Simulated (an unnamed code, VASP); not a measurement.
# Cross-check of AlRu between VASP and the unnamed code, part 2 of 2

Wanted: the spread between two codes on one cell, functional and k mesh. The cell is taken from a series of runs on this material, whose earlier steps may have relaxed, scaled, displaced or heated it; both programs get it as it stands.

VASP 6.6.1 and the unnamed code.

So far: The structure; VASP: zone-centre phonons, PBEsol.

## Step 3: unnamed code: zone-centre phonons, PBEsol

Level of this step: the unnamed code beside VASP: Kohn-Sham DFT, plane waves, PBEsol (unnamed code).

The unnamed code runs on its PAW soft_1 files.

The same cell, functional, mesh and smearing now go to the unnamed code, which takes its cutoff from its data sets.

File input.yaml:

```yaml
crystal:
  lattice:
    - [2.9665406943, 0.0, 0.0]
    - [0.0, 2.9665406943, 0.0]
    - [0.0, 0.0, 3.0057665126]
  atoms:
    - { symbol: Al, position: [0.0, 0.0, 0.0] }
    - { symbol: Ru, position: [0.5, 0.5, 0.5] }
kpoints:
  mp_grid: { grid: [16, 16, 16] }
hamiltonian:
  xc: pbesol
  pseudopotentials: { kind: paw, paw: { folder: soft_1 }, xc_functional: pbe }
scf:
  occupations: { method: methfessel_paxton, width: 0.2 }
output:
  eigenvalues: true
phonons:
  method: dfpt
```

Run with:

```bash
> dft run input.yaml --threads 4 --pin off --max-ram 10240MiB --backend cpu --events-out ev --progress --plain --runs-dir out
```

Numbers of over 12 decimals in the logs are rounded to 6 here.

What it wrote:

```text
zone centre: on kpoints.mp_grid the ground state, and the responses unless they are solved on pairs of k-points, stand on 729 of the mesh's 4096 k-points, reduced under 8 symmetry operations, with k and −k counted as one. Each operation leaves every solved displacement unchanged or reverses it
Engine: dft, x86_64-unknown-linux-gnu
Pseudopotentials: kind: paw
Pseudopotential: Al, paw, valence charge 3, recommended cutoff 420 eV (normal), soft_1/Al.paw
Pseudopotential: Ru, paw, valence charge 16, recommended cutoff 420 eV (normal), soft_1/Ru.paw
Functional definition: PBEsol
  exchange = pbesol_x
  correlation = pbesol_c
Crystal: 2 atoms, lattice volume = 26.452 Å³
Basis set: ecut = 420 eV, 487 PW (Γ), exchange–correlation on 40×40×48 points (8 copies of the dense FFT grid, shifted against one another)
Bands: 14, of which v1, the nominal top of the filled ones, is band 10 counted from 1 (9 counted from 0)
Symmetry: 16 space group operations
k-points: 729 of 4096 (irreducible under 8 space group operations)
Non-local potential: Al, projectors of the file, l = 0: 2, l = 1: 2, l = 2: 1
Non-local potential: Ru, projectors of the file, l = 0: 3, l = 1: 2, l = 2: 2, l = 3: 1
PAW form: soft (Blöchl's): semilocal exchange-correlation on the pseudo side does not see the compensation charge
PAW frozen core: Al, regenerated for the run's functional, and the local potential with it (the file was generated under x = pbe(κ = 0.804, μ = 0.219515), c = pbe(β = 0.066725))
PAW frozen core: Ru, regenerated for the run's functional, and the local potential with it (the file was generated under x = pbe(κ = 0.804, μ = 0.219515), c = pbe(β = 0.066725))
PAW one-centre angular grid: Al, 110 points (default); XC on 64 Gauss nodes
PAW one-centre angular grid: Ru, 590 points (default); XC on 64 Gauss nodes
Initial density: superposition of atomic densities (chi_scale 0.1, normalization cell, long waves kept (reshape's long-wave potential 0.00 eV rms))
Initial wavefunctions: pseudopotential atomic-orbital guess
Functional: x = pbesol(κ = 0.804, μ = 0.123457), c = pbesol(β = 0.046)
SCF iter   1: F=—  HF=-6343.379112 eV  |F-HF|=—  |Δ(HF+E_count)|=         —  Δρ=1.17e-1  dr2=4.26e0  ethr=3.10e-3  ⟨swp⟩=4.8  Hψ=48468  notcnv=0
preconditioner: auto → none  [metal: Δε(μ)=0.001 eV  Ē_g=8.864 eV  σ=0.200 eV  W_gap=0.00  n_scr=6 (ndim 8)  ℏωp=23.9 eV  f_vac=0.000  D(μ)=1.41/eV (n_scr^D=18)  sad-step TF]
SCF iter   2: F=—  HF=-6342.716391 eV  |F-HF|=—  |Δ(HF+E_count)|=   6.63e-1  S|Δr|=    0.00e0  Δρ=6.93e-2  dr2=1.58e0  ethr=3.10e-3  ⟨swp⟩=3.0  Hψ=23574  notcnv=0  defer=56
SCF iter   3: F=—  HF=-6342.348173 eV  |F-HF|=—  |Δ(HF+E_count)|=   3.68e-1  S|Δr|=    0.00e0  Δρ=3.81e-3  dr2=3.57e-3  ethr=3.10e-3  ⟨swp⟩=2.2  Hψ=17270  notcnv=0  defer=56
SCF iter   4: F=—  HF=-6342.347670 eV  |F-HF|=—  |Δ(HF+E_count)|=   5.03e-4  S|Δr|=    0.00e0  Δρ=4.71e-4  dr2=1.23e-5  ethr=1.88e-5  ⟨swp⟩=1.7  Hψ=17472  notcnv=0  defer=56
SCF iter   5: F=—  HF=-6342.347682 eV  |F-HF|=—  |Δ(HF+E_count)|=   1.17e-5  S|Δr|=    0.00e0  Δρ=1.41e-4  dr2=3.95e-6  ethr=6.49e-8  ⟨swp⟩=2.0  Hψ=17066  notcnv=0  defer=56
SCF iter   6: F=—  HF=-6342.347681 eV  |F-HF|=—  |Δ(HF+E_count)|=   1.10e-6  S|Δr|=    0.00e0  Δρ=2.90e-5  dr2=1.54e-7  ethr=2.08e-8  ⟨swp⟩=3.0  Hψ=17280  notcnv=0  defer=56
SCF iter   7: F=—  HF=-6342.347679 eV  |F-HF|=—  |Δ(HF+E_count)|=   1.59e-6  S|Δr|=    0.00e0  Δρ=5.36e-6  dr2=5.59e-9  ethr=8.09e-10  ⟨swp⟩=2.8  Hψ=17401  notcnv=0  defer=56
SCF iter   8: F=—  HF=-6342.347679 eV  |F-HF|=—  |Δ(HF+E_count)|=   1.72e-9  S|Δr|=    0.00e0  Δρ=3.86e-7  dr2=2.55e-11  ethr=2.94e-11  ⟨swp⟩=2.3  Hψ=14071  notcnv=0  defer=56
SCF iter   9: F=-6342.347679 eV  HF=-6342.347679 eV  |F-HF|=1.82e-12  |Δ(HF+E_count)|=  1.46e-11  S|Δr|=    0.00e0  Δρ=4.44e-8  dr2=2.59e-13  ethr=1.00e-12  ⟨swp⟩=5.5  Hψ=39115  notcnv=0
the search or the solves at the SCF's close seem to have found levels that the self-consistency loop had missed (the run counts 1). By its estimate they hold under 1e-12 electrons; where the run keeps them, the occupations were computed again with them
SCF 1 converged in 9 iterations: F = -6342.347679 eV  dr2 = 2.59e-13
  greatest PAW one-centre occupation: 1.000 electrons in one spin orbital (limit 2), on the Ru atom at site 1 (counted from 0), in its partial waves of l = 0
DFPT response loops at Γ: preconditioner auto → Kerker (q_TF=auto, 2.582 Å⁻¹) (partly filled bands, converged f_vac=0.000); β = 1.00, the filter's whole step (`scf.mixing.beta` (0.50) is not read by the response loops under this deck's `scf.mixing.preconditioner`; to damp them name `kerker` or `kerker_dos`, under which they read `scf.mixing.beta`, and type it under 1.00, their step now; both keys bind the ground state too); Broyden in place of MSR1
SCF converged after 9 iterations
Stability not checked: this state was not tested for a lower state beside it, because cold or Methfessel-Paxton smearing, or corrected tetrahedra, fill the levels in a way that the test cannot read (fill_not_monotonic; see scf.lower_state_search)
Free energy (F): -6342.347679 eV
Harris-Foulkes:  -6342.347679 eV  (|F-HF|=1.82e-12)
Internal energy: -6342.346344 eV  (E = F + TS)
E sigma→0 (E₀):  -6342.347345 eV
Entropy (-TS):   -0.001336 eV (-0.668 meV/atom)
Fermi energy:    16.131382 eV
--- Per-component energies (eV) ---
  E_band       = -119.819871
  E_kinetic    = 488.536189
  E_local      = -1801.064621  (includes V_loc(G=0)·N_el)
  E_nonlocal   = 427.484332
  E_hartree    = 652.276250
  E_xc         = -208.420719
  E_vxc        = -246.354491  (∫ρ·V_xc dr)
  E_paw        = -3898.615634  (= ΣΔE_a)
  E_vpaw       = -292.974446  (= ΣTr[D̂ρ^β])
  E_aug_tail   = 0.000650  (compensation charges beyond the density's cutoff)
  E_ewald      = -2002.815226
  E_core_change = 0.272436  (= ΣΔE_core)
  E_smearing   = -0.001336  (= −TS)
  E_closure    = -0.000000  (closes the sum)
  Σ components = -6342.347679   (vs F -6342.347679, Δ=0.00e0)
--- Band table (eV; the first three rows and the last of 729) ---
  k-point 0: bands = [... 6 lower, 12.4600, 16.2841, 16.2841, 16.3675, 21.9731, 22.3756, 22.3756, 27.1124]
  k-point 1: bands = [... 6 lower, 12.4858, 16.1923, 16.1923, 16.3764, 21.6165, 22.5252, 22.5252, 26.9343]
  k-point 2: bands = [... 6 lower, 12.5605, 15.9492, 15.9492, 16.4019, 20.8011, 22.9424, 22.9424, 26.4594]
  k-point 728: bands = [... 6 lower, 11.4290, 17.7203, 17.8195, 18.7938, 20.1842, 20.2685, 20.2685, 24.7366]
--- Phonons (Γ-DFPT): 4 representative perturbations + reference, on 729 of 4096 k-points (Σ response iterations 12) ---
  k mesh reduced under 8 symmetry operations, with k and −k counted as one. Each operation leaves every solved displacement unchanged or reverses it
  ASR residual: 4.584e-5 → 0.000e0 eV/Å²; symmetrization residual: 1.631e-6 eV/Å²
  ASR residual per site (eV/Å²): 7.86e-6 4.58e-5
  Γ frequencies (cm⁻¹): 0.00 0.00 0.00 318.14 318.14 321.09
  non-analytic LO–TO correction: not included (Born effective charges unavailable; polar crystals: no LO–TO splitting at Γ)
```

The job ended after 20 s (4 threads of Intel Xeon Platinum 8488C (Sapphire Rapids), shared host; peak memory 1 GiB).

## Step 4: Comparison

Known differences besides the potentials themselves: the data sets hold 19 valence electrons in the unnamed code (on its PAW soft_1 files) and 17 in VASP; the cutoff is 420 eV in the unnamed code and 500 eV in VASP; the unnamed code makes its cores anew for this functional, VASP keeps those of its PBE data sets. Total energies have different zeros and are not compared.

Compared:

```
                  quantity  unnamed  VASP  difference
optical mode 1 to 2 (cm⁻¹)   318.1  319.7     -0.50 %
     optical mode 3 (cm⁻¹)   321.1  322.8     -0.52 %
```

Modes are paired by rising frequency, not by their patterns, so a pair may set unlike modes beside each other; they are those without the splitting of longitudinal modes.

## Step 5: Results

| Quantity | Value |
| --- | --- |
| r.m.s. difference of the optical zone-centre modes, each program's sorted by frequency (zone-centre phonons, PBEsol) | 1.6 cm⁻¹ |
| difference in optical mode 3 (zone-centre phonons, PBEsol) | -0.5 % |

**Reading.** The r.m.s. difference of the optical zone-centre modes, each program's sorted by frequency is 1.6 cm⁻¹ (zone-centre phonons, PBEsol). The data sets hold unlike numbers of valence electrons (19 in the unnamed code and 17 in VASP), so part of the differences may come from the potentials. Among the rows given in per cent, the largest difference of the zone-centre phonons, PBEsol pair is in optical mode 3, -0.5 %. How closely two codes agree says nothing of how well the functional describes the real material.

[Lines on the potential files, build, host, timing and source positions are cut from VASP's logs without a mark.]

[Logs are printed without paths, hosts, clocks, repeated set-up lines and the standing remarks that a program may print on its own settings, such as how far it seeks lower states.]

[Hosts, paths, dates, database ids (printed as entryN), source tags and the programs' standing remarks are cut or masked in the printed files.]

[VASP runs that did not converge can be left out without a line of their own.]
